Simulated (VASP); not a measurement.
# TePb (Cmmm) in VASP: single point with PBE

Aim: the single point of TePb with PBE.

Everything below comes from runs of VASP 6.6.1. Logs are shortened: lines on timing, memory, paths and dates and some standing lists are left out, and cuts for length are marked.

## Step 1: The cell of the first run

Symmetry: Cmmm, No. 65, orthorhombic system. The conventional cell has a = 5.702 Å, b = 5.712 Å, c = 3.922 Å, α = 90.00°, β = 90.00°, γ = 90.00°. Te (site symmetry mmm) has 8 Pb at 3.46 Å and 6 Te at 3.92 to 4.04 Å within 4.5 Å. Within 4.5 Å of Pb (site symmetry mmm) lie 8 Te at 3.46 Å and 6 Pb at 3.92 to 4.04 Å.

## Step 2: Single point, PBE

File INCAR:

```
SYSTEM = TePb
ALGO = Normal
EDIFF = 1E-7
ENCUT = 520
GGA = PE
ISIF = 2
ISMEAR = 0
LASPH = .True.
LCHARG = .False.
LREAL = .False.
LWAVE = .False.
NBANDS = 17
NELM = 100
PREC = Accurate
SIGMA = 0.1
```

File KPOINTS:

```
k-points
0
Gamma
  12 12 8
  0 0 0
```

File POSCAR:

```
TePb
1.0
    2.8507640557     -2.8562289230      0.0000000000
    2.8507640557      2.8562289230      0.0000000000
    0.0000000000      0.0000000000      3.9218228527
Te Pb
1 1
Direct
    0.5000000000      0.5000000000      0.5000000000
    0.0000000000      0.0000000000      0.0000000000
```

Potentials or basis: VASP PAW PBE potentials, release 64 (Te, Pb_d).

Command:

```bash
$ cat potpaw_PBE.64/Te/POTCAR potpaw_PBE.64/Pb_d/POTCAR > POTCAR
$ mpirun -np 1 vasp_std > vasp.out
```

OUTCAR:

```text
SYSTEM = TePb
   EDIFF = 1E-7
   ENCUT = 520
   GGA = PE
   ISIF = 2
   ISMEAR = 0
   LASPH = .True.
   LREAL = .False.
   NELM = 100
   PREC = Accurate

 ion  position               nearest neighbor table
   1  0.500  0.500  0.500-   2 3.46   2 3.46   2 3.46   2 3.46   2 3.46   2 3.46   2 3.46   2 3.46

   2  0.000  0.000  0.000-   1 3.46   1 3.46   1 3.46   1 3.46   1 3.46   1 3.46   1 3.46   1 3.46

  LATTYP: Found a base centered orthorhombic cell.
 ALAT       =     5.7015281114
 B/A-ratio  =     1.0019169834
 C/A-ratio  =     0.6878546902

  Lattice vectors:

 A1 = (   2.8507640557,  -2.8562289230,   0.0000000000)
 A2 = (   2.8507640557,   2.8562289230,   0.0000000000)
 A3 = (   0.0000000000,   0.0000000000,   3.9218228527)

Analysis of symmetry for initial positions (statically):
=====================================================================
 Subroutine PRICEL returns:
 Original cell was already a primitive cell.

 Routine SETGRP: Setting up the symmetry group for a
 base centered orthorhombic supercell.

 Subroutine GETGRP returns: Found  8 space group operations
 (whereof  8 operations were pure point group operations)
 out of a pool of  8 trial point group operations.

The static configuration has the point symmetry D_2h.

Analysis of symmetry for dynamics (positions and initial velocities):
=====================================================================
 Subroutine PRICEL returns:
 Original cell was already a primitive cell.

 Routine SETGRP: Setting up the symmetry group for a
 base centered orthorhombic supercell.

 Subroutine GETGRP returns: Found  8 space group operations
 (whereof  8 operations were pure point group operations)
 out of a pool of  8 trial point group operations.

The dynamic configuration has the point symmetry D_2h.

 Subroutine INISYM returns: Found  8 space group operations
 (whereof  8 operations are pure point group operations),
 and found     1 'primitive' translations

----------------------------------------------------------------------------------------

                                     Primitive cell

  volume of cell :      63.8664

  direct lattice vectors                    reciprocal lattice vectors
     2.850764056 -2.856228923  0.000000000     0.175391576 -0.175055996  0.000000000
     2.850764056  2.856228923  0.000000000     0.175391576  0.175055996  0.000000000
     0.000000000  0.000000000  3.921822853     0.000000000  0.000000000  0.254983470

  length of vectors
     4.035455286  4.035455286  3.921822853     0.247803968  0.247803968  0.254983470

  position of ions in fractional coordinates (direct lattice)
     0.500000000  0.500000000  0.500000000
     0.000000000  0.000000000  0.000000000

  ion indices of the primitive-cell ions
   primitive index   ion index
                 1           1
                 2           2

----------------------------------------------------------------------------------------

 KPOINTS: k-points

Automatic generation of k-mesh.
 Grid dimensions read from file:
 generate k-points for:   12   12    8

 Generating k-lattice:

  Cartesian coordinates                     Fractional coordinates (reciprocal lattice)
     0.014615965 -0.014588000  0.000000000     0.083333333  0.000000000  0.000000000
     0.014615965  0.014588000  0.000000000     0.000000000  0.083333333  0.000000000
     0.000000000  0.000000000  0.031872934     0.000000000  0.000000000  0.125000000

  Length of vectors
     0.020650331  0.020650331  0.031872934

  Shift w.r.t. Gamma in fractional coordinates (k-lattice)
     0.000000000  0.000000000  0.000000000

 Subroutine IBZKPT returns following result:
 ===========================================

 Found    215 irreducible k-points:

 Following reciprocal coordinates:
            Coordinates               Weight
  0.000000  0.000000  0.000000      1.000000
  0.083333 -0.000000  0.000000      4.000000
  0.166667  0.000000  0.000000      4.000000
  0.250000 -0.000000  0.000000      4.000000
  0.333333 -0.000000  0.000000      4.000000
  0.416667  0.000000  0.000000      4.000000
[... 16 lines left out ...]
  0.500000  0.166667  0.000000      4.000000
 -0.416667  0.166667  0.000000      4.000000
 [... further k-points ...]
   k-points           NKPTS =    215   k-points in BZ     NKDIM =    215   number of bands    NBANDS=     17
   number of dos      NEDOS =    301   number of ions     NIONS =      2
   total plane-waves  NPLWV =  27000
   dimension x,y,z NGX =    30 NGY =   30 NGZ =   30
   dimension x,y,z NGXF=    60 NGYF=   60 NGZF=   60
   ions per type =               1   1
   NGX,Y,Z   is equivalent  to a cutoff of  12.36, 12.36, 12.72 a.u.
   NGXF,Y,Z  is equivalent  to a cutoff of  24.72, 24.72, 25.43 a.u.
 SYSTEM =  TePb
   PREC   = accura    normal or accurate (medium, high low for compatibility)
   ISTART =      0    job   : 0-new  1-cont  2-samecut
   ICHARG =      2    charge: 1-file 2-atom 10-const
   ISPIN  =      1    spin polarized calculation?
   LNONCOLLINEAR =      F non collinear calculations
   LSORBIT =      F    spin-orbit coupling
   LASPH  =      T    aspherical Exc in radial PAW
   ENCUT  =  520.0 eV  38.22 Ry    6.18 a.u.   7.50  7.50  7.29*2*pi/ulx,y,z
   NELM   =    100;   NELMIN=  2; NELMDL= -5     # of ELM steps
   EDIFF  = 0.1E-06   stopping-criterion for ELM
   LREAL  =      F    real-space projection
   EDIFFG = 0.1E-05   stopping-criterion for IOM
   NSW    =      0    number of steps for IOM
   IBRION =     -1    ionic relax: 0-MD 1-quasi-New 2-CG
   NFREE  =      0    steps in history (QN), initial steepest desc. (CG)
   ISIF   =      2    stress and relaxation
   ISYM   =      2    0-nonsym 1-usesym 2-fastsym
   POTIM  = 0.5000    time-step for ionic-motion
   TEBEG  =    0.0;   TEEND  =   0.0 temperature during run
   PSTRESS=    0.0 pullay stress
   NELECT =      20.0000    total number of electrons
   NUPDOWN=      -1.0000    fix difference up-down
   EMIN   =  10.00;   EMAX   =-10.00  energy-range for DOS
   EFERMI =   0.00;   METHOD = LEGACY
   ISMEAR =     0;   SIGMA  =   0.10  broadening in eV -4-tet -1-fermi 0-gaus
   EFERMI_NEDOS =   21; number of points for ismear=-14 and -15
   IALGO  =     38    algorithm
   IMIX   =      4    mixing-type and parameters
     AMIX     =   0.40;   BMIX     =  1.00
     AMIX_MAG =   1.60;   BMIX_MAG =  1.00
  volume/ion in A,a.u.               =      31.93       215.50
  Fermi-wavevector in a.u.,A,eV,Ry     =   1.111717  2.100840 16.815627  1.235914
  Thomas-Fermi vector in A             =   2.248283
   LORBIT       =      0    0 simple, 1 ext, 2 COOP (PROOUT), +10 PAW based schemes
   GGA     = PE    functional components
   LHFCALC =     F    Hartree Fock is set to
   AEXX    =    0.0000 exact exchange contribution
   IVDW    =     0    specifies the selected vdW correction
   LEPSILON=     F    determine dielectric tensor
   LRPA    =     F    only Hartree local field effects (RPA)
 non-spin polarized calculation
 Gauss-broadening in eV      SIGMA  =   0.10
  energy-cutoff  :      520.00
  volume of cell :       63.87
 maximum number of plane-waves:      1747
   NGX = 15   NGY = 15   NGZ = 15

 number of electron      20.0000004 magnetization

 Free energy of the ion-electron system (eV)
  ---------------------------------------------------
  ext. energy  EPLUGINS =         0.00000000
  ---------------------------------------------------
  free energy    TOTEN  =        -7.07208716 eV

  energy without entropy =       -7.06722247  energy(sigma->0) =       -7.06965482

 E-fermi :   6.3854     XC(G=0):  -9.7015

 val. band max:        6.3506651355   @ k =   0.5000  -0.0000   0.2500
 cond. band min:       6.3968091783   @ k =   0.2500  -0.0000   0.5000
 fundamental gap:      0.0461440428
 Fermi energy:         6.3854039073

 k-point     1 :       0.0000    0.0000    0.0000
  band No.  band energies     occupation
      1     -10.7336      2.00000
      2     -10.7195      2.00000
      3     -10.6437      2.00000
      4     -10.6413      2.00000
      5     -10.6412      2.00000
      6      -5.7594      2.00000
[... 9 lines left out ...]
     16      16.4211      0.00000
     17      17.1815      0.00000

 k-point     2 :       0.0833   -0.0000    0.0000
  band No.  band energies     occupation
      1     -10.7326      2.00000
      2     -10.7160      2.00000
      3     -10.6453      2.00000
      4     -10.6427      2.00000
      5     -10.6411      2.00000
      6      -5.7050      2.00000
[... 9 lines left out ...]
     16      16.8423      0.00000
     17      16.9142      0.00000

 k-point     3 :       0.1667    0.0000    0.0000
  band No.  band energies     occupation
      1     -10.7309      2.00000
      2     -10.7055      2.00000
      3     -10.6497      2.00000
      4     -10.6469      2.00000
      5     -10.6408      2.00000
      6      -5.5440      2.00000
[... 9 lines left out ...]
     16      16.1148      0.00000
     17      16.7808      0.00000

 k-point     4 :       0.2500   -0.0000    0.0000
  band No.  band energies     occupation
      1     -10.7295      2.00000
      2     -10.6902      2.00000
      3     -10.6557      2.00000
      4     -10.6526      2.00000
      5     -10.6404      2.00000
      6      -5.2857      2.00000
[... 9 lines left out ...]
     16      15.1188      0.00000
     17      16.9495      0.00000

 k-point     5 :       0.3333   -0.0000    0.0000
  band No.  band energies     occupation
      1     -10.7284      2.00000
      2     -10.6746      2.00000
      3     -10.6617      2.00000
      4     -10.6583      2.00000
      5     -10.6400      2.00000
      6      -4.9538      2.00000
[... 9 lines left out ...]
     16      14.7404      0.00000
     17      17.3924      0.00000

 k-point     6 :       0.4167    0.0000    0.0000
  band No.  band energies     occupation
      1     -10.7277      2.00000
      2     -10.6660      2.00000
      3     -10.6631      2.00000
      4     -10.6625      2.00000
      5     -10.6397      2.00000
      6      -4.6139      2.00000
[... 9 lines left out ...]
     16      16.4993      0.00000
     17      17.9582      0.00000

 k-point     7 :       0.5000   -0.0000    0.0000
  band No.  band energies     occupation
      1     -10.7274      2.00000
      2     -10.6676      2.00000
      3     -10.6640      2.00000
      4     -10.6589      2.00000
      5     -10.6396      2.00000
      6      -4.4439      2.00000
[... 9 lines left out ...]
     16      17.9956      0.00000
     17      18.1678      0.00000

 k-point     8 :       0.0833    0.0833    0.0000
  band No.  band energies     occupation
      1     -10.7312      2.00000
      2     -10.7129      2.00000
      3     -10.6470      2.00000
      4     -10.6428      2.00000
      5     -10.6425      2.00000
      6      -5.6505      2.00000
[... 9 lines left out ...]
     16      16.2467      0.00000
     17      16.8141      0.00000
[... 203 lines left out ...]
      1     -10.7247      2.00000
      2     -10.6948      2.00000
      3     -10.6570      2.00000
      4     -10.6469      2.00000
      5     -10.6457      2.00000
      6      -5.3320      2.00000
[... 9 lines left out ...]
     16      15.1829      0.00000
     17      15.8990      0.00000

 k-point    20 :       0.2500    0.1667    0.0000
  band No.  band energies     occupation
      1     -10.7213      2.00000
      2     -10.6812      2.00000
      3     -10.6643      2.00000
      4     -10.6519      2.00000
      5     -10.6457      2.00000
      6      -5.0804      2.00000
[... 9 lines left out ...]
     16      14.9007      0.00000
     17      15.6688      0.00000

 k-point    21 :       0.3333    0.1667    0.0000
  band No.  band energies     occupation
      1     -10.7193      2.00000
      2     -10.6716      2.00000
      3     -10.6663      2.00000
      4     -10.6573      2.00000
      5     -10.6451      2.00000
      6      -4.7618      2.00000
[... 9 lines left out ...]
     16      15.0196      0.00000
     17      15.7380      0.00000

 k-point    22 :       0.4167    0.1667    0.0000
  band No.  band energies     occupation
      1     -10.7181      2.00000
      2     -10.6770      2.00000
      3     -10.6613      2.00000
      4     -10.6552      2.00000
      5     -10.6447      2.00000
      6      -4.4443      2.00000
[... 9 lines left out ...]
     16      16.0242      0.00000
     17      16.1758      0.00000

 k-point    23 :       0.5000    0.1667    0.0000
  band No.  band energies     occupation
      1     -10.7177      2.00000
      2     -10.6789      2.00000
      3     -10.6628      2.00000
      4     -10.6510      2.00000
      5     -10.6445      2.00000
      6      -4.2923      2.00000
[... 9 lines left out ...]
     16      16.2924      0.00000
     17      16.5172      0.00000

 k-point    24 :      -0.4167    0.1667    0.0000
  band No.  band energies     occupation
      1     -10.7181      2.00000
      2     -10.6770      2.00000
      3     -10.6613      2.00000
      4     -10.6551      2.00000
      5     -10.6446      2.00000
      6      -4.4473      2.00000
[... 9 lines left out ...]
     16      16.0362      0.00000
     17      16.2014      0.00000

 [... further k-points ...]

------------------------ aborting loop because EDIFF is reached ----------------------------------------

  FORCE on cell =-STRESS in cart. coord.  units (eV):
  Direction    XX          YY          ZZ          XY          YZ          ZX
  --------------------------------------------------------------------------------------
  -------------------------------------------------------------------------------------
  Total        0.0086999     -0.0091441      0.0004055     -0.0000000      0.0000000      0.0000000
  in kB        0.2182503     -0.2293922      0.0101722     -0.0000000      0.0000000      0.0000000
  external PRESSURE =      -0.0003232 kB  Pullay stress =       0.0000000 kB

 VOLUME and BASIS-vectors are now :
 -----------------------------------------------------------------------------
  energy-cutoff  :      520.00
  volume of cell :       63.87
      direct lattice vectors                 reciprocal lattice vectors
     2.850764056 -2.856228923  0.000000000     0.175391576 -0.175055996  0.000000000
     2.850764056  2.856228923  0.000000000     0.175391576  0.175055996  0.000000000
     0.000000000  0.000000000  3.921822853     0.000000000  0.000000000  0.254983470

 POSITION                                       TOTAL-FORCE (eV/Angst)
 -----------------------------------------------------------------------------------
      2.85076      0.00000      1.96091        -0.000000      0.000000      0.000000
      0.00000      0.00000      0.00000         0.000000     -0.000000      0.000000
 -----------------------------------------------------------------------------------
    total drift:                               -0.000000     -0.000000     -0.000000

  FREE ENERGIE OF THE ION-ELECTRON SYSTEM (eV)
  ---------------------------------------------------
  free  energy   TOTEN  =        -7.0720871622 eV

  energy  without entropy=       -7.0672224745  energy(sigma->0) =       -7.06965482
```

Run time: 2.9 min. Hardware: 1 thread of Intel Xeon Platinum 8259CL at 2.50GHz (Skylake/Cascade Lake), shared host; peak memory 0.35 GiB.

Results:

```
Free energy            : -7.0721 eV
Pressure               : 0.0 GPa
Band gap on the k mesh : zero (band 10 reaches 6.80 eV, above the bottom of band 11 at 5.28 eV)
```

Levels at points of the mesh, in eV from the Fermi level:
| k point | band 8 | band 9 | band 10 | band 11 | band 12 | band 13 |
| --- | --- | --- | --- | --- | --- | --- |
| (0.00, 0.00, 0.00) | -1.67 | -1.65 | -1.27 | 3.95 | 4.16 | 5.24 |
| (0.50, 0.00, 0.00) | -0.66 | -0.24 | 0.06 | 0.31 | 2.18 | 2.64 |
| (0.50, 0.50, 0.00) | -4.40 | -4.40 | 0.41 | 3.77 | 3.99 | 4.00 |
| (0.00, 0.00, 0.50) | -0.88 | -0.16 | -0.15 | 0.08 | 2.30 | 2.32 |
| (0.50, 0.00, 0.50) | -4.37 | -4.33 | 0.20 | 3.47 | 3.58 | 3.69 |
| (0.50, 0.50, 0.50) | -2.55 | -2.39 | -2.38 | -1.11 | -0.96 | -0.95 |

Caveat: spin-orbit coupling is left out, which moves the levels of the heavy elements.
